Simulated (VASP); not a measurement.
# TcPt3 (I4/mmm) in VASP: a series of runs

TcPt3 is run at these levels: r2SCAN+D4; tasks: single point.

All numbers are computed with VASP 6.6.1; they aren't measurements. Logs are shortened: lines on timing, memory, paths and dates and some standing lists are left out, and cuts for length are marked.

## Step 1: The cell of the first run

The structure is tetragonal, space group I4/mmm (No. 139). Conventional cell: a = 3.878 Å, b = 3.878 Å, c = 7.937 Å, α = 90.00°, β = 90.00°, γ = 90.00°. Tc (site symmetry 4/mmm) has 12 Pt at 2.74 to 2.77 Å within 3.6 Å. Within 3.6 Å of Pt (site symmetry -4m2) lie 8 Pt at 2.74 to 2.77 Å and 4 Tc at 2.77 Å. Pt (site symmetry 4/mmm) has 4 Tc at 2.74 Å and 8 Pt at 2.77 Å within 3.6 Å.

## Step 2: Single point, r2SCAN+D4

Contents of POSCAR:

```
TcPt3
1.0
   -1.9387880000      1.9387880000      3.9682865000
    1.9387880000     -1.9387880000      3.9682865000
    1.9387880000      1.9387880000     -3.9682865000
Tc Pt
1 3
Direct
    0.0000000000      0.0000000000      0.0000000000
    0.7500000000      0.2500000000      0.5000000000
    0.2500000000      0.7500000000      0.5000000000
    0.5000000000      0.5000000000      0.0000000000
```

Contents of INCAR.step1:

```
SYSTEM = TcPt3
PREC     = Accurate       ! precision mode
ENCUT    = 550            ! plane-wave cutoff, eV
ISMEAR   = 1              ! smearing method
SIGMA    = 0.1            ! smearing width, eV
LREAL    = .FALSE.        ! projectors in reciprocal space
LASPH    = .TRUE.         ! aspherical terms in the spheres
NELM     = 120            ! most SCF steps
NBANDS   = 30             ! bands
GGA      = PE             ! functional
ALGO     = Normal         ! electronic algorithm
EDIFF    = 1E-5           ! SCF threshold, eV
LWAVE    = .TRUE.         ! write WAVECAR
LCHARG   = .FALSE.        ! write CHGCAR
GGA_COMPAT= .FALSE.
```

Contents of INCAR.step2:

```
SYSTEM = TcPt3
PREC     = Accurate       ! precision mode
ENCUT    = 550            ! plane-wave cutoff, eV
EDIFF    = 1E-6           ! SCF threshold, eV
ISMEAR   = 1              ! smearing method
SIGMA    = 0.1            ! smearing width, eV
LREAL    = .FALSE.        ! projectors in reciprocal space
LASPH    = .TRUE.         ! aspherical terms in the spheres
NELM     = 120            ! most SCF steps
ALGO     = Normal         ! electronic algorithm
ISIF     = 2              ! what is computed and relaxed
LWAVE    = .FALSE.        ! write WAVECAR
LCHARG   = .TRUE.         ! write CHGCAR
METAGGA  = R2SCAN         ! meta-GGA
LMIXTAU  = .TRUE.       
IVDW     = 13             ! dispersion correction
VDW_S6   = 1.0          
VDW_S8   = 0.6018749    
VDW_A1   = 0.51559235   
VDW_A2   = 5.77342911   
LELF     = .TRUE.         ! ELF
LVHAR    = .TRUE.       
NBANDS   = 30             ! bands
ISTART   = 1            
GGA_COMPAT= .FALSE.
```

Contents of KPOINTS:

```
regular mesh
0
G
  9 9 9
  0 0 0
```

Potentials or basis: VASP PAW PBE potentials, release 64 (Tc_pv, Pt).

Started as:

```console
cat potpaw_PBE.64/Tc_pv/POTCAR potpaw_PBE.64/Pt/POTCAR > POTCAR
cp INCAR.step1 INCAR
mpirun -np 1 vasp_std > vasp.out
cp INCAR.step2 INCAR
mpirun -np 1 vasp_std > vasp.out
```

OUTCAR:

```text
SYSTEM = TcPt3
   PREC = Accurate
   ENCUT = 550
   EDIFF = 1E-6
   ISMEAR = 1
   LREAL = .FALSE.
   LASPH = .TRUE.
   NELM = 120
   ISIF = 2
   METAGGA = R2SCAN
   IVDW = 13
   ISTART = 1

 ion  position               nearest neighbor table
   1  0.000  0.000  0.000-   4 2.74   4 2.74   4 2.74   4 2.74   3 2.77   2 2.77   3 2.77   3 2.77
                             2 2.77   2 2.77   3 2.77   2 2.77
   2  0.750  0.250  0.500-   3 2.74   3 2.74   3 2.74   3 2.74   4 2.77   1 2.77   4 2.77   1 2.77
                             4 2.77   4 2.77   1 2.77   1 2.77
   3  0.250  0.750  0.500-   2 2.74   2 2.74   2 2.74   2 2.74   4 2.77   1 2.77   4 2.77   4 2.77
                             1 2.77   1 2.77   4 2.77   1 2.77
   4  0.500  0.500  0.000-   1 2.74   1 2.74   1 2.74   1 2.74   3 2.77   2 2.77   3 2.77   2 2.77
                             3 2.77   3 2.77   2 2.77   2 2.77

  LATTYP: Found a body centered tetragonal cell.
 ALAT       =     3.8775760000
 C/A-ratio  =     2.0467872196

  Lattice vectors:

 A1 = (  -1.9387880000,   1.9387880000,   3.9682865000)
 A2 = (   1.9387880000,  -1.9387880000,   3.9682865000)
 A3 = (   1.9387880000,   1.9387880000,  -3.9682865000)

Analysis of symmetry for initial positions (statically):
=====================================================================
 Subroutine PRICEL returns:
 Original cell was already a primitive cell.

 Routine SETGRP: Setting up the symmetry group for a
 body centered tetragonal supercell.

 Subroutine GETGRP returns: Found 16 space group operations
 (whereof 16 operations were pure point group operations)
 out of a pool of 16 trial point group operations.

The static configuration has the point symmetry D_4h.

Analysis of symmetry for dynamics (positions and initial velocities):
=====================================================================
 Subroutine PRICEL returns:
 Original cell was already a primitive cell.

 Routine SETGRP: Setting up the symmetry group for a
 body centered tetragonal supercell.

 Subroutine GETGRP returns: Found 16 space group operations
 (whereof 16 operations were pure point group operations)
 out of a pool of 16 trial point group operations.

The dynamic configuration has the point symmetry D_4h.

 Subroutine INISYM returns: Found 16 space group operations
 (whereof 16 operations are pure point group operations),
 and found     1 'primitive' translations

----------------------------------------------------------------------------------------

                                     Primitive cell

  volume of cell :      59.6656

  direct lattice vectors                    reciprocal lattice vectors
    -1.938788000  1.938788000  3.968286500     0.000000000  0.257893075  0.125998967
     1.938788000 -1.938788000  3.968286500     0.257893075  0.000000000  0.125998967
     1.938788000  1.938788000 -3.968286500     0.257893075  0.257893075  0.000000000

  length of vectors
     4.823390464  4.823390464  4.823390464     0.287027138  0.287027138  0.364715885

  position of ions in fractional coordinates (direct lattice)
     0.000000000  0.000000000  0.000000000
     0.750000000  0.250000000  0.500000000
     0.250000000  0.750000000  0.500000000
     0.500000000  0.500000000  0.000000000

  ion indices of the primitive-cell ions
   primitive index   ion index
                 1           1
                 2           2
                 3           3
                 4           4

----------------------------------------------------------------------------------------

 KPOINTS: regular mesh

Automatic generation of k-mesh.
 Grid dimensions read from file:
 generate k-points for:    9    9    9

 Generating k-lattice:

  Cartesian coordinates                     Fractional coordinates (reciprocal lattice)
     0.000000000  0.028654786  0.013999885     0.111111111  0.000000000  0.000000000
     0.028654786  0.000000000  0.013999885     0.000000000  0.111111111  0.000000000
     0.028654786  0.028654786  0.000000000     0.000000000  0.000000000  0.111111111

  Length of vectors
     0.031891904  0.031891904  0.040523987

  Shift w.r.t. Gamma in fractional coordinates (k-lattice)
     0.000000000  0.000000000  0.000000000

 Subroutine IBZKPT returns following result:
 ===========================================

 Found     75 irreducible k-points:

 Following reciprocal coordinates:
            Coordinates               Weight
  0.000000  0.000000  0.000000      1.000000
  0.111111 -0.000000  0.000000      8.000000
  0.222222 -0.000000  0.000000      8.000000
  0.333333 -0.000000  0.000000      8.000000
  0.444444 -0.000000  0.000000      8.000000
  0.111111  0.111111  0.000000      8.000000
[... 16 lines left out ...]
 -0.333333  0.333333  0.000000      4.000000
  0.444444  0.444444  0.000000      8.000000
 [... further k-points ...]
   k-points           NKPTS =     75   k-points in BZ     NKDIM =     75   number of bands    NBANDS=     30
   number of dos      NEDOS =    301   number of ions     NIONS =      4
   total plane-waves  NPLWV =  64000
   dimension x,y,z NGX =    40 NGY =   40 NGZ =   40
   dimension x,y,z NGXF=    80 NGYF=   80 NGZF=   80
   ions per type =               1   3
   NGX,Y,Z   is equivalent  to a cutoff of  13.79, 13.79, 13.79 a.u.
   NGXF,Y,Z  is equivalent  to a cutoff of  27.57, 27.57, 27.57 a.u.
 SYSTEM =  TcPt3
   PREC   = accura    normal or accurate (medium, high low for compatibility)
   ISTART =      1    job   : 0-new  1-cont  2-samecut
   ICHARG =      0    charge: 1-file 2-atom 10-const
   ISPIN  =      1    spin polarized calculation?
   LNONCOLLINEAR =      F non collinear calculations
   LSORBIT =      F    spin-orbit coupling
   LASPH  =      T    aspherical Exc in radial PAW
   ENCUT  =  550.0 eV  40.42 Ry    6.36 a.u.   9.22  9.22  9.22*2*pi/ulx,y,z
   NELM   =    120;   NELMIN=  2; NELMDL=  0     # of ELM steps
   EDIFF  = 0.1E-05   stopping-criterion for ELM
   LREAL  =      F    real-space projection
   EDIFFG = 0.1E-04   stopping-criterion for IOM
   NSW    =      0    number of steps for IOM
   IBRION =     -1    ionic relax: 0-MD 1-quasi-New 2-CG
   NFREE  =      0    steps in history (QN), initial steepest desc. (CG)
   ISIF   =      2    stress and relaxation
   ISYM   =      2    0-nonsym 1-usesym 2-fastsym
   POTIM  = 0.5000    time-step for ionic-motion
   TEBEG  =    0.0;   TEEND  =   0.0 temperature during run
   PSTRESS=    0.0 pullay stress
   NELECT =      43.0000    total number of electrons
   NUPDOWN=      -1.0000    fix difference up-down
   EMIN   =  10.00;   EMAX   =-10.00  energy-range for DOS
   EFERMI =   0.00;   METHOD = LEGACY
   ISMEAR =     1;   SIGMA  =   0.10  broadening in eV -4-tet -1-fermi 0-gaus
   EFERMI_NEDOS =   21; number of points for ismear=-14 and -15
   IALGO  =     38    algorithm
   IMIX   =      4    mixing-type and parameters
     AMIX     =   0.40;   BMIX     =  1.00
     AMIX_MAG =   1.60;   BMIX_MAG =  1.00
  volume/ion in A,a.u.               =      14.92       100.66
  Fermi-wavevector in a.u.,A,eV,Ry     =   1.467765  2.773673 29.311482  2.154333
  Thomas-Fermi vector in A             =   2.583343
   LORBIT       =      0    0 simple, 1 ext, 2 COOP (PROOUT), +10 PAW based schemes
   METAGGA = R2SCAN    functional components
   LHFCALC =     F    Hartree Fock is set to
   AEXX    =    0.0000 exact exchange contribution
   IVDW    =    13    specifies the selected vdW correction
   LEPSILON=     F    determine dielectric tensor
   LRPA    =     F    only Hartree local field effects (RPA)
 non-spin polarized calculation
 Methfessel and Paxton  Order N= 1 SIGMA  =   0.10
  energy-cutoff  :      550.00
  volume of cell :       59.67
 maximum number of plane-waves:      1775
 NGX is ok and might be reduce to    40
   NGX = 19   NGY = 19   NGZ = 19

 number of electron      43.0000000 magnetization

 Free energy of the ion-electron system (eV)
  ---------------------------------------------------
  ext. energy  EPLUGINS =         0.00000000
  ---------------------------------------------------
  free energy    TOTEN  =      -180.93066974 eV

  energy without entropy =     -180.92782067  energy(sigma->0) =     -180.92972005

 E-fermi :  11.7042     XC(G=0): -14.7604

 val. band max:       11.7020695906   @ k =   0.4444   0.2222   0.1111
 cond. band min:      11.7195228568   @ k =  -0.3333   0.3333   0.3333
 fundamental gap:      0.0174532662
 Fermi energy:        11.7041843503

 k-point     1 :       0.0000    0.0000    0.0000
  band No.  band energies     occupation
      1     -28.9945      2.00000
      2     -28.9345      2.00000
      3     -28.9345      2.00000
      4       1.3810      2.00000
      5       4.2901      2.00000
      6       4.7019      2.00000
[... 22 lines left out ...]
     29      20.4235      0.00000
     30      20.7959      0.00000

 k-point     2 :       0.1111   -0.0000    0.0000
  band No.  band energies     occupation
      1     -28.9947      2.00000
      2     -28.9369      2.00000
      3     -28.9349      2.00000
      4       1.5997      2.00000
      5       4.4406      2.00000
      6       4.8334      2.00000
[... 22 lines left out ...]
     29      20.9587      0.00000
     30      21.6077      0.00000

 k-point     3 :       0.2222   -0.0000    0.0000
  band No.  band energies     occupation
      1     -28.9954      2.00000
      2     -28.9429      2.00000
      3     -28.9359      2.00000
      4       2.2257      2.00000
      5       4.8682      2.00000
      6       5.2171      2.00000
[... 22 lines left out ...]
     29      21.3172      0.00000
     30      22.0120      0.00000

 k-point     4 :       0.3333   -0.0000    0.0000
  band No.  band energies     occupation
      1     -28.9961      2.00000
      2     -28.9497      2.00000
      3     -28.9371      2.00000
      4       3.1605      2.00000
      5       5.4734      2.00000
      6       5.5708      2.00000
[... 616 lines left out ...]
     29      19.7386      0.00000
     30      21.4391      0.00000

 k-point    23 :      -0.3333    0.3333    0.0000
  band No.  band energies     occupation
      1     -28.9950      2.00000
      2     -28.9504      2.00000
      3     -28.9423      2.00000
      4       3.9452      2.00000
      5       4.7217      2.00000
      6       4.9365      2.00000
[... 22 lines left out ...]
     29      19.5236      0.00000
     30      21.0606      0.00000

 k-point    24 :       0.4444    0.4444    0.0000
  band No.  band energies     occupation
      1     -28.9952      2.00000
      2     -28.9491      2.00000
      3     -28.9453      2.00000
      4       4.0243      2.00000
      5       4.2929      2.00000
      6       5.4106      2.00000
[... 22 lines left out ...]
     29      19.7610      0.00000
     30      22.4523      0.00000

 [... further k-points ...]

------------------------ aborting loop because EDIFF is reached ----------------------------------------

  DFT-D4 for vdW energy calculation

  Edisp (eV):   -0.96206

  FORCE on cell =-STRESS in cart. coord.  units (eV):
  Direction    XX          YY          ZZ          XY          YZ          ZX
  --------------------------------------------------------------------------------------
  -------------------------------------------------------------------------------------
  Total      -0.85191    -0.85191    -0.71515     0.00000     0.00000     0.00000
  in kB     -22.87606   -22.87606   -19.20378     0.00000     0.00000     0.00000
  external pressure =      -21.65 kB  Pullay stress =        0.00 kB

 VOLUME and BASIS-vectors are now :
 -----------------------------------------------------------------------------
  energy-cutoff  :      550.00
  volume of cell :       59.67
      direct lattice vectors                 reciprocal lattice vectors
    -1.938788000  1.938788000  3.968286500     0.000000000  0.257893075  0.125998967
     1.938788000 -1.938788000  3.968286500     0.257893075  0.000000000  0.125998967
     1.938788000  1.938788000 -3.968286500     0.257893075  0.257893075  0.000000000

 POSITION                                       TOTAL-FORCE (eV/Angst)
 -----------------------------------------------------------------------------------
      0.00000      0.00000      0.00000        -0.000000      0.000000      0.000000
     -0.00000      1.93879      1.98414         0.000000      0.000000      0.000000
      1.93879     -0.00000      1.98414        -0.000000     -0.000000     -0.000000
      0.00000      0.00000      3.96829        -0.000000      0.000000      0.000000
 -----------------------------------------------------------------------------------
    total drift:                               -0.000000     -0.000000      0.000000

  FREE ENERGIE OF THE ION-ELECTRON SYSTEM (eV)
  ---------------------------------------------------
  free  energy   TOTEN  =      -181.8927298439 eV

  energy  without entropy=     -181.8898807731  energy(sigma->0) =     -181.89178015
```

Wall time 6.5 min (1 thread of Intel Xeon 6975P-C (Granite Rapids), shared host); peak memory 0.34 GiB.

What came out:

```
Free energy                : -181.8927 eV
Pressure                   : -2.2 GPa
Band gap on the k mesh     : zero (an odd number of electrons rules out a gap without spin polarisation)
Dispersion energy per atom : -0.241 eV
```

Levels at points of the mesh, in eV from the Fermi level:
```csv
k point,band 19,band 20,band 21,band 22,band 23,band 24
"(0.00, 0.00, 0.00)",-0.70,0.31,0.70,1.10,1.10,1.76
```

Caveat: the PAW data sets were made with another functional, which shifts forces and pressure a little; spin-orbit coupling is left out, which moves the levels of the heavy elements.

## Step 3: Single point, r2SCAN+D4

POSCAR is that of step 2.

Contents of INCAR.step1:

```
ALGO = Normal
EDIFF = 1E-5
ENCUT = 550
GGA = PE
GGA_COMPAT = False
ISMEAR = 1
LASPH = True
LCHARG = False
LREAL = False
LWAVE = True
NBANDS = 30
NELM = 120
PREC = Accurate
SIGMA = 0.1
```

Contents of INCAR.step2:

```
ALGO = Normal
EDIFF = 1E-6
ENCUT = 550
GGA_COMPAT = False
ISIF = 2
ISMEAR = 1
ISTART = 1
IVDW = 13
LASPH = True
LCHARG = False
LMIXTAU = True
LREAL = False
LWAVE = False
METAGGA = R2SCAN
NBANDS = 30
NELM = 120
PREC = Accurate
SIGMA = 0.1
VDW_A1 = 0.51559235
VDW_A2 = 5.77342911
VDW_S6 = 1.0
VDW_S8 = 0.6018749
```

Contents of KPOINTS:

```
k-points
0
Gamma
  9 9 9
```

Potentials or basis: VASP PAW PBE potentials, release 64 (Tc_pv, Pt).

Started as:

```console
cat potpaw_PBE.64/Tc_pv/POTCAR potpaw_PBE.64/Pt/POTCAR > POTCAR
cp INCAR.step1 INCAR
mpirun -np 1 vasp_std > vasp.out
cp INCAR.step2 INCAR
mpirun -np 1 vasp_std > vasp.out
```

Run time: 6.4 min. Hardware: 1 thread of Intel Xeon 6975P-C (Granite Rapids), shared host; peak memory 0.35 GiB.

The run converged. Its results:

| Property | Result |
| --- | --- |
| Free energy | -181.8927 eV |
| Pressure | -2.2 GPa |
| Band gap on the k mesh | zero (an odd number of electrons rules out a gap without spin polarisation) |
| Dispersion energy per atom | -0.241 eV |

Stress tensor (GPa, compression positive):
```
-2.29  0.00  0.00
 0.00 -2.29  0.00
 0.00  0.00 -1.92
```

Levels at points of the mesh, in eV from the Fermi level:
```
           k point  band 17  band 18  band 19  band 20  band 21  band 22  band 23  band 24  band 25  band 26
(0.00, 0.00, 0.00)    -2.17    -1.53    -0.70     0.31     0.70     1.10     1.10     1.76     1.96     7.51
```

Caveat: the PAW data sets were made with another functional, which shifts forces and pressure a little; spin-orbit coupling is left out, which moves the levels of the heavy elements.
